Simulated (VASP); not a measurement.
# SrHfO3: NMR shieldings, part 3 of 3

Aim: NMR shielding tensors and field gradients of SrHfO3. The cell has space group Pm-3m. The start is a cell from a database of measured crystal structures.

VASP 6.6.1, plane waves and PAW; the level of theory is named at each step.

So far. Step 2 (Ground state): The cell has a gap of 3.71 eV on this mesh and a pressure of -4.8 GPa, which holds the misfit of the given cell and coordinates with this functional, and any error of cutoff, mesh and data sets. Spin-orbit coupling is left out, which can shift or reorder these edges.

## 3. Shielding tensors (continued)

Level of this step: chemical shifts by linear response (GIPAW), LDA; plane waves and PAW (Hf_sv_GW, Sr_sv, O) (VASP).

Parts of OUTCAR (step 3):

```text
The static configuration has the point symmetry O_h .

 Found     20 irreducible k-points:

   k-points           NKPTS =     20   k-points in BZ     NKDIM =     20   number of bands    NBANDS=     26

   ENCUT  =  560.0 eV  41.16 Ry    6.42 a.u.   7.94  7.94  7.94*2*pi/ulx,y,z

   NELECT =      40.0000    total number of electrons

  Total       -2.1411288     -2.1411288     -2.1411288      0.0000000      0.0000000     -0.0000000
  in kB      -49.2746847    -49.2746847    -49.2746847      0.0000000      0.0000000     -0.0000000
  external PRESSURE =     -49.2746847 kB  Pullay stress =       0.0000000 kB

  energy-cutoff  :      560.00
  volume of cell :       69.62
      direct lattice vectors                 reciprocal lattice vectors
     4.113800000  0.000000000  0.000000000     0.243084253  0.000000000  0.000000000
     0.000000000  4.113800000  0.000000000     0.000000000  0.243084253  0.000000000
     0.000000000  0.000000000  4.113800000     0.000000000  0.000000000  0.243084253

 Electric field gradients after diagonalization (V/A^2)
 (convention: |V_zz| > |V_xx| > |V_yy|)
----------------------------------------------------------------------
 ion       V_xx      V_yy      V_zz     asymmetry (V_yy - V_xx)/ V_zz
----------------------------------------------------------------------
   1      -0.000    -0.000    -0.000      -0.104
   2       0.000     0.000     0.000      -0.369
   3      10.953    10.953   -21.905       0.000
   4      10.953    10.953   -21.905       0.000
   5      10.953    10.953   -21.905       0.000
----------------------------------------------------------------------

  ORBITAL MAGNETIC SUSCEPTIBILITY, excluding core contribution
 -------------------------------------------------------------
  Approximate magnetic susceptibility, pGv (10^-6 cm^3/mole)
     1        -34.693562          0.000000          0.000000
     2          0.000000        -34.693562          0.000000
     3          0.000000          0.000000        -34.693562
 -------------------------------------------------------------
  Approximate magnetic susceptibility, vGv (10^-6 cm^3/mole)
     1        -32.114411         -0.000000         -0.000000
     2         -0.000000        -32.114411         -0.000000
     3         -0.000000         -0.000000        -32.114411

  CSA tensor (J. Mason, Solid State Nucl. Magn. Reson. 2, 285 (1993))
  for chemical shielding  (including the isotropic core contribution)

  BDIR labels direction of applied magnetic field (i.e. B0)
  For BDIR==1, B0 along x-axis, etc.
  Induced field listed along cartesian directions for each BDIR
 ------------------------------------------------------------------------------------------
                 EXCLUDING G=0 CONTRIBUTION              INCLUDING G=0 CONTRIBUTION
 ------------------------------------------------------------------------------------------
  ion  BDIR            X           Y           Z                X           Y           Z
          (   iso_shield        span        skew ) (   iso_shield        span        skew )
 ------------------------------------------------------------------------------------------
    1     1    4055.7575     -0.0000      0.0000        4065.9548     -0.0000      0.0000
          2      -0.0000   4055.7575      0.0000          -0.0000   4065.9548      0.0000
          3      -0.0000     -0.0000   4055.7575          -0.0000     -0.0000   4065.9548
          (    4055.7575      0.0000      0.0000 ) (    4065.9548      0.0000      0.0000 )

    2     1    2944.0118     -0.0000      0.0000        2954.2091     -0.0000      0.0000
          2       0.0000   2944.0118      0.0000           0.0000   2954.2091      0.0000
          3      -0.0000     -0.0000   2944.0118          -0.0000     -0.0000   2954.2091
          (    2944.0118      0.0000      0.0000 ) (    2954.2091      0.0000      0.0000 )

    3     1    -178.7319      0.0000     -0.0000        -168.5345     -0.0000     -0.0000
          2       0.0000   -178.7319     -0.0000           0.0000   -168.5345     -0.0000
          3       0.0000     -0.0000     60.5235           0.0000     -0.0000     70.7209
          (     -98.9801    239.2554      1.0000 ) (     -88.7827    239.2554      1.0000 )

    4     1    -178.7319     -0.0000     -0.0000        -168.5345     -0.0000     -0.0000
          2       0.0000     60.5235      0.0000          -0.0000     70.7209     -0.0000
          3       0.0000     -0.0000   -178.7319           0.0000     -0.0000   -168.5345
          (     -98.9801    239.2554      1.0000 ) (     -88.7827    239.2554      1.0000 )

    5     1      60.5235      0.0000     -0.0000          70.7209      0.0000     -0.0000
          2      -0.0000   -178.7319      0.0000          -0.0000   -168.5345      0.0000
          3       0.0000      0.0000   -178.7319          -0.0000     -0.0000   -168.5345
          (     -98.9801    239.2554      1.0000 ) (     -88.7827    239.2554      1.0000 )
 ------------------------------------------------------------------------------------------

[... 5 parts as in an earlier step ...]

[... 2 further parts left out ...]
```

Spin-orbit coupling is left out, which changes shieldings on and beside heavy atoms by much.

This step gave:

```
free energy (TOTEN)            : -49.80 eV
Fermi energy                   : 3.426 eV
pressure                       : -4.927 GPa
gap on the k-mesh              : 3.607 eV
least direct gap on the k-mesh : 3.846 eV
```

Valence and core; the G = 0 term is that of a spherical sample. NMR shielding, by row:

```tsv
atom	isotropic shielding (ppm)	span (ppm)	skew	isotropic shielding without the G = 0 term (ppm)
Hf1	4066	0	-	4056
Sr2	2954	0	-	2944
O3	-88.78	239.3	1	-98.98
O4	-88.78	239.3	1	-98.98
O5	-88.78	239.3	1	-98.98
```

Ordered as |Vzz| ≥ |Vxx| ≥ |Vyy|, the program's way. Electric field gradients, by row:

```tsv
atom	Vxx (V/Å²)	Vyy (V/Å²)	Vzz (V/Å²)	asymmetry
Hf1	0	0	0	-
Sr2	0	0	0	-
O3	10.95	10.95	-21.91	0
O4	10.95	10.95	-21.91	0
O5	10.95	10.95	-21.91	0
```

## 4. Summary of results

- Hf, isotropic shielding: 4065.9 ppm
- Sr, isotropic shielding: 2954.2 ppm
- O, isotropic shielding: -88.8 ppm

In words: At LDA the isotropic shieldings are Hf 4065.9 ppm; Sr 2954.2 ppm; O -88.8 ppm. The widest tensor is that of O3, with a span (largest less smallest principal value) of 239 ppm. The largest field gradient is Vzz = -21.9 V/Å² at O3. Shifts were not obtained, since a shift is the shielding of a reference compound, computed alike, less these values. The G = 0 term is the part set by the sample's shape, taken here for a sphere. Spin-orbit effects on the shifts of and near heavy atoms are left out. No finer mesh was run, so convergence in it isn't shown. VASP's guide advises NLSPLINE for shieldings, which this input doesn't set; the effect wasn't tested. The cell has space group Pm-3m. The given cell is kept, although it stands at -4.9 GPa at LDA and ENCUT = 560 eV, which holds the mismatch of the given cell with this functional, any error of the entry itself and any basis-set error.

Run times and hardware (VASP, LDA, SrHfO3, 5 atoms), all on 2 MPI ranks of Intel Xeon 6975P-C (Granite Rapids), shared host:

| run | k-mesh | cutoff | wall time |
| --- | --- | --- | --- |
| SCF | 5×5×5 | 520 eV | 5.8 s |
| NMR shieldings and field gradients | 6×6×6 | 560 eV | 2.6 min |

[Lines on the potential files, build, host, timing and source positions are cut from VASP's logs without a mark.]

[Logs are printed without paths, hosts, clocks, repeated set-up lines and the standing remarks that a program may print on its own settings, such as how far it seeks lower states.]

[Hosts, paths, dates, database ids (printed as entryN), source tags and the programs' standing remarks are cut or masked in the printed files.]
